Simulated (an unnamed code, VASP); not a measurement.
# SiC (Moissanite 3C): VASP beside the unnamed code

One calculation is typed for both programs; each brings its own data sets and cutoff. How far apart do they land?

Program: the unnamed code. Level of theory: plane waves, with VASP 6.6.1 beside it; single point at PBEsol. Results are calculated unless marked as measured.

## 1. Starting point

Symmetry: F-43m, No. 216, cubic system. Conventional cell: a = 4.358 Å, b = 4.358 Å, c = 4.358 Å, α = 90.00°, β = 90.00°, γ = 90.00°. Nearest to Si lie 4 C at 1.89 Å. C has 4 Si at 1.89 Å nearest. Farther neighbours are not listed.

## 2. The unnamed code: single point, PBEsol

The unnamed code runs on its default PAW (the set named soft_2) files.

With cell and atoms fixed, the geometry can't cause a difference; cores, projectors, grids and the points listed under the comparison can.

input.yaml

```yaml
crystal:
  lattice:
    - [0.0, 6.537, 6.537]
    - [6.537, 0.0, 6.537]
    - [4.358, 4.358, 0.0]
  atoms:
    - { symbol: Si, position: [0.0, 0.0, 0.0] }
    - { symbol: Si, position: [0.0, 0.0, 0.5] }
    - { symbol: Si, position: [0.0, 0.3333333333, 0.0] }
    - { symbol: Si, position: [0.0, 0.3333333333, 0.5] }
    - { symbol: Si, position: [0.0, 0.6666666667, 0.0] }
    - { symbol: Si, position: [0.0, 0.6666666667, 0.5] }
    - { symbol: Si, position: [0.3333333333, 0.0, 0.0] }
    - { symbol: Si, position: [0.3333333333, 0.0, 0.5] }
    - { symbol: Si, position: [0.3333333333, 0.3333333333, 0.0] }
    - { symbol: Si, position: [0.3333333333, 0.3333333333, 0.5] }
    - { symbol: Si, position: [0.3333333333, 0.6666666667, 0.0] }
    - { symbol: Si, position: [0.3333333333, 0.6666666667, 0.5] }
    - { symbol: Si, position: [0.6666666667, 0.0, 0.0] }
    - { symbol: Si, position: [0.6666666667, 0.0, 0.5] }
    - { symbol: Si, position: [0.6666666667, 0.3333333333, 0.0] }
    - { symbol: Si, position: [0.6666666667, 0.3333333333, 0.5] }
    - { symbol: Si, position: [0.6666666667, 0.6666666667, 0.0] }
    - { symbol: Si, position: [0.6666666667, 0.6666666667, 0.5] }
    - { symbol: C, position: [0.25, 0.25, 0.375] }
    - { symbol: C, position: [0.25, 0.25, 0.875] }
    - { symbol: C, position: [0.25, 0.5833333333, 0.375] }
    - { symbol: C, position: [0.25, 0.5833333333, 0.875] }
    - { symbol: C, position: [0.25, 0.9166666667, 0.375] }
    - { symbol: C, position: [0.25, 0.9166666667, 0.875] }
    - { symbol: C, position: [0.5833333333, 0.25, 0.375] }
    - { symbol: C, position: [0.5833333333, 0.25, 0.875] }
    - { symbol: C, position: [0.5833333333, 0.5833333333, 0.375] }
    - { symbol: C, position: [0.5833333333, 0.5833333333, 0.875] }
    - { symbol: C, position: [0.5833333333, 0.9166666667, 0.375] }
    - { symbol: C, position: [0.5833333333, 0.9166666667, 0.875] }
    - { symbol: C, position: [0.9166666667, 0.25, 0.375] }
    - { symbol: C, position: [0.9166666667, 0.25, 0.875] }
    - { symbol: C, position: [0.9166666667, 0.5833333333, 0.375] }
    - { symbol: C, position: [0.9166666667, 0.5833333333, 0.875] }
    - { symbol: C, position: [0.9166666667, 0.9166666667, 0.375] }
    - { symbol: C, position: [0.9166666667, 0.9166666667, 0.875] }
hamiltonian:
  xc: pbesol
  pseudopotentials: { kind: paw }
kpoints:
  mp_grid: { grid: [2, 2, 2] }
scf:
  occupations: { method: gaussian, width: 0.05 }
  n_extra_bands: 13
output:
  forces: true
  stress: true
  eigenvalues: true
```

Run with:

```
$ dft run input.yaml --threads 8 --pin off --max-ram 18432MiB --backend cpu --events-out ev --progress --plain --runs-dir out
```

Numbers of over 12 decimals in the logs are rounded to 6 here.

Log:

```text
scf.n_extra_bands = 13 over 72 filled bands (N_el = 144.0): the run solves 85 bands
Engine: dft, aarch64-unknown-linux-gnu
Pseudopotentials: kind: paw
Pseudopotential: Si, paw, valence charge 4, recommended cutoff 420 eV (normal), Si.paw
Pseudopotential: C, paw, valence charge 4, recommended cutoff 420 eV (normal), C.paw
Functional definition: PBEsol
  exchange = pbesol_x
  correlation = pbesol_c
Crystal: 36 atoms, lattice volume = 372.455 Å³
Basis set: ecut = 420 eV, 7333 PW (Γ), exchange–correlation on 128×128×90 points (8 copies of the dense FFT grid, shifted against one another)
Bands: 85, of which v1, the nominal top of the filled ones, is band 72 counted from 1 (71 counted from 0)
Symmetry: 36 space group operations
Space group: F-43m (ITA 216), of the structure as read, at distance tolerance 7.2e-5 Å
k-points: 6 of 8
Non-local potential: Si, projectors of the file, l = 0: 2, l = 1: 2, l = 2: 2
Non-local potential: C, projectors of the file, l = 0: 2, l = 1: 2, l = 2: 1
PAW form: soft (Blöchl's): semilocal exchange-correlation on the pseudo side does not see the compensation charge
PAW frozen core: Si, regenerated for the run's functional, and the local potential with it (the file was generated under x = pbe(κ = 0.804, μ = 0.219515), c = pbe(β = 0.066725))
PAW frozen core: C, regenerated for the run's functional, and the local potential with it (the file was generated under x = pbe(κ = 0.804, μ = 0.219515), c = pbe(β = 0.066725))
PAW one-centre angular grid: Si, 110 points (default); XC on 64 Gauss nodes
PAW one-centre angular grid: C, 110 points (default); XC on 64 Gauss nodes
Initial density: superposition of atomic densities (neutral atoms: chi_scale 0, normalization atom), corrected by the library's trained network
Initial wavefunctions: pseudopotential atomic-orbital guess
Functional: x = pbesol(κ = 0.804, μ = 0.123457), c = pbesol(β = 0.046)
SCF iter   1: F=—  HF=-15636.272508 eV  |F-HF|=—  |Δ(HF+E_count)|=         —  Δρ=7.20e-3  dr2=2.28e-1  ethr=1.77e-3  ⟨swp⟩=7.3  Hψ=2528  notcnv=0  defer=1
preconditioner: auto → Resta (q_TF=auto, 2.329 Å⁻¹)  ε∞=6.3  [insulator: Δε(μ)=1.138 eV  Ē_g=9.991 eV  σ=0.050 eV  W_gap=1.00  n_scr=70 (ndim 8)  ℏωp=23.1 eV  f_vac=0.000  D(μ)=0.00/eV (n_scr^D=0)  ε∞_Penn≈6.3]
SCF iter   2: F=—  HF=-15636.209271 eV  |F-HF|=—  |Δ(HF+E_count)|=   6.32e-2  Δρ=2.17e-3  dr2=2.00e-2  ethr=1.59e-4  ⟨swp⟩=3.2  Hψ=1112  notcnv=0  defer=26
SCF iter   3: F=—  HF=-15636.205051 eV  |F-HF|=—  |Δ(HF+E_count)|=   4.22e-3  Δρ=7.27e-4  dr2=1.67e-3  ethr=1.39e-5  ⟨swp⟩=2.2  Hψ=838  notcnv=0  defer=26
SCF iter   4: F=—  HF=-15636.205086 eV  |F-HF|=—  |Δ(HF+E_count)|=   3.44e-5  Δρ=8.26e-5  dr2=1.19e-5  ethr=1.16e-6  ⟨swp⟩=2.2  Hψ=901  notcnv=0  defer=26
SCF iter   5: F=—  HF=-15636.205328 eV  |F-HF|=—  |Δ(HF+E_count)|=   2.42e-4  Δρ=1.21e-5  dr2=5.35e-7  ethr=8.24e-9  ⟨swp⟩=2.7  Hψ=916  notcnv=0  defer=26
SCF iter   6: F=-15636.205328 eV  HF=-15636.205328 eV  |F-HF|=2.06e-9  |Δ(HF+E_count)|=   3.25e-7  Δρ=1.37e-6  dr2=7.70e-9  ethr=6.94e-11  ⟨swp⟩=10.7  Hψ=2463  notcnv=0
SCF 1 converged in 6 iterations: F = -15636.205328 eV  dr2 = 7.70e-9
  greatest PAW one-centre occupation: 0.641 electrons in one spin orbital (limit 2), on the C atom at site 35 (counted from 0), in its partial waves of l = 0
SCF converged after 6 iterations
Free energy (F): -15636.205328 eV
Harris-Foulkes:  -15636.205328 eV  (|F-HF|=2.06e-9)
Internal energy: -15636.205328 eV  (E = F + TS)
E sigma→0 (E₀):  -15636.205328 eV
Fermi energy:    10.047991 eV
--- Per-component energies (eV) ---
  E_band       = 507.168946
  E_kinetic    = 2437.018960
  E_local      = -1870.760023  (includes V_loc(G=0)·N_el)
  E_nonlocal   = 935.026763
  E_hartree    = 569.137705
  E_xc         = -1882.970220
  E_vxc        = -1964.461549  (∫ρ·V_xc dr)
  E_paw        = -10698.498575  (= ΣΔE_a)
  E_vpaw       = -167.928130  (= ΣTr[D̂ρ^β])
  E_aug_tail   = 0.000203  (compensation charges beyond the density's cutoff)
  E_ewald      = -5126.108041
  E_core_change = 0.947901  (= ΣΔE_core)
  E_smearing   = -0.000000  (= −TS)
  E_closure    = -0.000000  (closes the sum)
  Σ components = -15636.205328   (vs F -15636.205328, Δ=0.00e0)
--- Forces (eV/Å), atoms counted from 1 ---
  atom   1  Si    -0.00156701    -0.00156701    -0.01441230
  atom   2  Si    -0.00156701    -0.00156701    -0.01441230
  atom   3  Si    -0.00156701    -0.00156701    -0.01441230
  atom   4  Si    -0.00156701    -0.00156701    -0.01441230
  atom   5  Si    -0.00156701    -0.00156701    -0.01441230
  atom   6  Si    -0.00156701    -0.00156701    -0.01441230
  atom   7  Si    -0.00156701    -0.00156701    -0.01441230
  atom   8  Si    -0.00156701    -0.00156701    -0.01441230
  atom   9  Si    -0.00156701    -0.00156701    -0.01441230
  atom  10  Si    -0.00156701    -0.00156701    -0.01441230
  atom  11  Si    -0.00156701    -0.00156701    -0.01441230
  atom  12  Si    -0.00156701    -0.00156701    -0.01441230
  atom  13  Si    -0.00156701    -0.00156701    -0.01441230
  atom  14  Si    -0.00156701    -0.00156701    -0.01441230
  atom  15  Si    -0.00156701    -0.00156701    -0.01441230
  atom  16  Si    -0.00156701    -0.00156701    -0.01441230
  atom  17  Si    -0.00156701    -0.00156701    -0.01441230
  atom  18  Si    -0.00156701    -0.00156701    -0.01441230
  atom  19  C      0.00156707     0.00156707     0.01441127
  atom  20  C      0.00156707     0.00156707     0.01441127
  atom  21  C      0.00156707     0.00156707     0.01441127
  atom  22  C      0.00156707     0.00156707     0.01441127
  atom  23  C      0.00156707     0.00156707     0.01441127
  atom  24  C      0.00156707     0.00156707     0.01441127
[...]
atom  29  C      0.00156707     0.00156707     0.01441127
  atom  30  C      0.00156707     0.00156707     0.01441127
  atom  31  C      0.00156707     0.00156707     0.01441127
  atom  32  C      0.00156707     0.00156707     0.01441127
  atom  33  C      0.00156707     0.00156707     0.01441127
  atom  34  C      0.00156707     0.00156707     0.01441127
  atom  35  C      0.00156707     0.00156707     0.01441127
  atom  36  C      0.00156707     0.00156707     0.01441127
  max |Σ_I F_I| component: 1.86e-5 eV/Å
--- Stress (GPa, compression-positive) ---
        0.179033       0.442889       0.073796
        0.442889       0.179033       0.073796
        0.073796       0.073796      -0.629574
  P = ⅓ Tr σ = -0.0905 GPa (-0.905 kbar)
--- Band table (eV; the first three rows and the last of 6) ---
  k-point 0: bands = [... 68 lower, 8.5834, 9.4317, 9.4325, 9.4330, 11.9491, 11.9491, 12.0420, 12.0420, ... 9 higher]
  k-point 1: bands = [... 68 lower, 8.8213, 8.8213, 8.8219, 8.8219, 12.4892, 12.4892, 12.9455, 12.9455, ... 9 higher]
  k-point 2: bands = [... 68 lower, 9.0993, 9.0993, 9.1003, 9.1003, 10.6636, 12.0412, 12.0412, 13.3252, ... 9 higher]
  k-point 5: bands = [... 68 lower, 8.1877, 8.1877, 9.2212, 9.2212, 13.0418, 13.0418, 13.9708, 13.9708, ... 9 higher]
```

Wall time 1.5 s (8 threads of Arm Neoverse V2, shared host); peak memory 1.4 GiB.

The column dr2 measures how far the density is from self-consistency, as an energy; F and HF (Harris–Foulkes) agree once it is small.

The run ends at a pressure of -0.09 GPa, with forces up to 0.015 eV/Å.

## 3. VASP: single point, PBEsol

The same cell, functional, mesh and smearing now go to VASP, with its own data sets and cutoff.

Lines of VASP's logs that name or quote its potential files are left out.

INCAR

```
SYSTEM = SiC
PREC = Normal
ENCUT = 400
EDIFF = 1E-05
NELM = 120
ISMEAR = 0
SIGMA = 0.05
LREAL = Auto
ALGO = Fast
GGA = PS
NBANDS = 104
LORBIT = 11
LWAVE = .FALSE.
LCHARG = .FALSE.
KPAR = 4
NCORE = 2
```

POSCAR

```
SiC
1.0
    0.0000000000      6.5370000000      6.5370000000
    6.5370000000      0.0000000000      6.5370000000
    4.3580000000      4.3580000000      0.0000000000
Si C
18 18
Direct
    0.0000000000      0.0000000000      0.0000000000
    0.0000000000      0.0000000000      0.5000000000
    0.0000000000      0.3333333333      0.0000000000
    0.0000000000      0.3333333333      0.5000000000
    0.0000000000      0.6666666667      0.0000000000
    0.0000000000      0.6666666667      0.5000000000
    0.3333333333      0.0000000000      0.0000000000
    0.3333333333      0.0000000000      0.5000000000
    0.3333333333      0.3333333333      0.0000000000
    0.3333333333      0.3333333333      0.5000000000
    0.3333333333      0.6666666667      0.0000000000
    0.3333333333      0.6666666667      0.5000000000
    0.6666666667      0.0000000000      0.0000000000
    0.6666666667      0.0000000000      0.5000000000
    0.6666666667      0.3333333333      0.0000000000
    0.6666666667      0.3333333333      0.5000000000
    0.6666666667      0.6666666667      0.0000000000
    0.6666666667      0.6666666667      0.5000000000
    0.2500000000      0.2500000000      0.3750000000
    0.2500000000      0.2500000000      0.8750000000
    0.2500000000      0.5833333333      0.3750000000
    0.2500000000      0.5833333333      0.8750000000
    0.2500000000      0.9166666667      0.3750000000
    0.2500000000      0.9166666667      0.8750000000
    0.5833333333      0.2500000000      0.3750000000
    0.5833333333      0.2500000000      0.8750000000
    0.5833333333      0.5833333333      0.3750000000
    0.5833333333      0.5833333333      0.8750000000
    0.5833333333      0.9166666667      0.3750000000
    0.5833333333      0.9166666667      0.8750000000
    0.9166666667      0.2500000000      0.3750000000
    0.9166666667      0.2500000000      0.8750000000
    0.9166666667      0.5833333333      0.3750000000
    0.9166666667      0.5833333333      0.8750000000
    0.9166666667      0.9166666667      0.3750000000
    0.9166666667      0.9166666667      0.8750000000
```

KPOINTS

```
Automatic mesh
0
Gamma
2 2 2
0 0 0
```

The projector-augmented-wave data sets are Si and C (PBE family, release 64).

Run with:

```
$ mpirun -np 8 vasp_std
```

Log:

```text
[banner, memory and clock lines left out]
running    8 mpi-ranks, on    1 nodes
[...]
|                                                                             |
|               ----> ADVICE to this user running VASP <----                  |
|                                                                             |
|     You enforced a specific xc type in the INCAR file but a different       |
|     [... a line on the potential file left out ...]
|     I HOPE YOU KNOW WHAT YOU ARE DOING!                                     |
|                                                                             |

 LDA part: xc-table for (Slater+PW92), standard interpolation
 POSCAR, INCAR and KPOINTS ok, starting setup
[...]
entering main loop
       N       E                     dE             d eps       ncg     rms          rms(c)
DAV:   1     0.322341545820E+03    0.32234E+03   -0.55313E+04  1248   0.101E+03
DAV:   2    -0.280184701645E+03   -0.60253E+03   -0.56589E+03  1552   0.205E+02
DAV:   3    -0.317752142303E+03   -0.37567E+02   -0.37246E+02  1568   0.489E+01
DAV:   4    -0.318404942842E+03   -0.65280E+00   -0.65129E+00  1536   0.713E+00
[...]
RMM:  13    -0.286044516707E+03    0.42194E-04   -0.22218E-03  1525   0.101E-01    0.323E-02
RMM:  14    -0.286044546865E+03   -0.30158E-04   -0.23312E-04  1561   0.448E-02    0.428E-02
RMM:  15    -0.286044551752E+03   -0.48869E-05   -0.52807E-05  1177   0.169E-02
   1 F= -.28604455E+03 E0= -.28604455E+03  d E =-.220970E-16
```

OUTCAR, selected parts (step 3):

```text
  Total       -1.8078042     -1.8078042     -3.6445169      1.1152698      0.1754958      0.1754958
  in kB       -7.7765644     -7.7765644    -15.6774840      4.7975151      0.7549237      0.7549237
  external PRESSURE =     -10.4102042 kB  Pullay stress =       0.0000000 kB

 POSITION                                       TOTAL-FORCE (eV/Angst)
 -----------------------------------------------------------------------------------
      0.00000      0.00000      0.00000        -0.002458     -0.002458     -0.015494
      2.17900      2.17900      0.00000        -0.002458     -0.002458     -0.015494
      2.17900      0.00000      2.17900        -0.002458     -0.002458     -0.015494
      4.35800      2.17900      2.17900        -0.002458     -0.002458     -0.015494
      4.35800      0.00000      4.35800        -0.002458     -0.002458     -0.015494
      6.53700      2.17900      4.35800        -0.002458     -0.002458     -0.015494
      0.00000      2.17900      2.17900        -0.002458     -0.002458     -0.015494
      2.17900      4.35800      2.17900        -0.002458     -0.002458     -0.015494
      2.17900      2.17900      4.35800        -0.002458     -0.002458     -0.015494
      4.35800      4.35800      4.35800        -0.002458     -0.002458     -0.015494
      4.35800      2.17900      6.53700        -0.002458     -0.002458     -0.015494
      6.53700      4.35800      6.53700        -0.002458     -0.002458     -0.015494
      0.00000      4.35800      4.35800        -0.002458     -0.002458     -0.015494
      2.17900      6.53700      4.35800        -0.002458     -0.002458     -0.015494
[...]
-----------------------------------------------------------------------------------
    total drift:                                0.034770      0.034770      0.007736

  FREE ENERGIE OF THE ION-ELECTRON SYSTEM (eV)
  ---------------------------------------------------
  free  energy   TOTEN  =      -286.0445517516 eV

  energy  without entropy=     -286.0445517516  energy(sigma->0) =     -286.04455175

[... 2 further parts left out ...]
[key lines of the parts left out:]
E-fermi :   8.3694
```

The gap is read on the k-mesh alone, so it is an upper bound where the band edges lie off the mesh. The PAW data sets were made with PBE, which is usual practice but a small mismatch for other functionals.

## 4. Differences

Known differences besides the PAW data sets themselves: the cutoff is 420 eV in the unnamed code and 400 eV in VASP (PREC = Normal, projectors in real space); the unnamed code makes its cores anew for this functional, VASP keeps those of its PBE data sets; VASP leaves aspherical gradient terms in its spheres out (LASPH is not set), the unnamed code keeps them. Total energies have different zeros and are not compared.

Compared:

```csv
quantity,unnamed code,VASP,difference
pressure (GPa),-0.09,-1.04,+0.95
gap on the k mesh (eV),1.230,1.212,+0.018
```

The unnamed code's pressure holds a Pulay correction of 0.30 GPa; VASP's holds none.

## 5. Outcome

```yaml
difference_in_gap_on_the_k_mesh_single_point_pbesol: 0.018 eV
difference_in_pressure_single_point_pbesol: 0.95 GPa
```

What this shows: The difference in pressure is 0.95 GPa (single point, PBEsol), at about the 1 GPa picked in this series as the mark of a large difference. How closely two codes agree says nothing of how well the functional describes the real material.

[Lines on the potential files, build, host, timing and source positions are cut from VASP's logs without a mark.]

[Logs are printed without paths, hosts, clocks, repeated set-up lines and the standing remarks that a program may print on its own settings, such as how far it seeks lower states.]

[Hosts, paths, dates, database ids (printed as entryN), source tags and the programs' standing remarks are cut or masked in the printed files.]
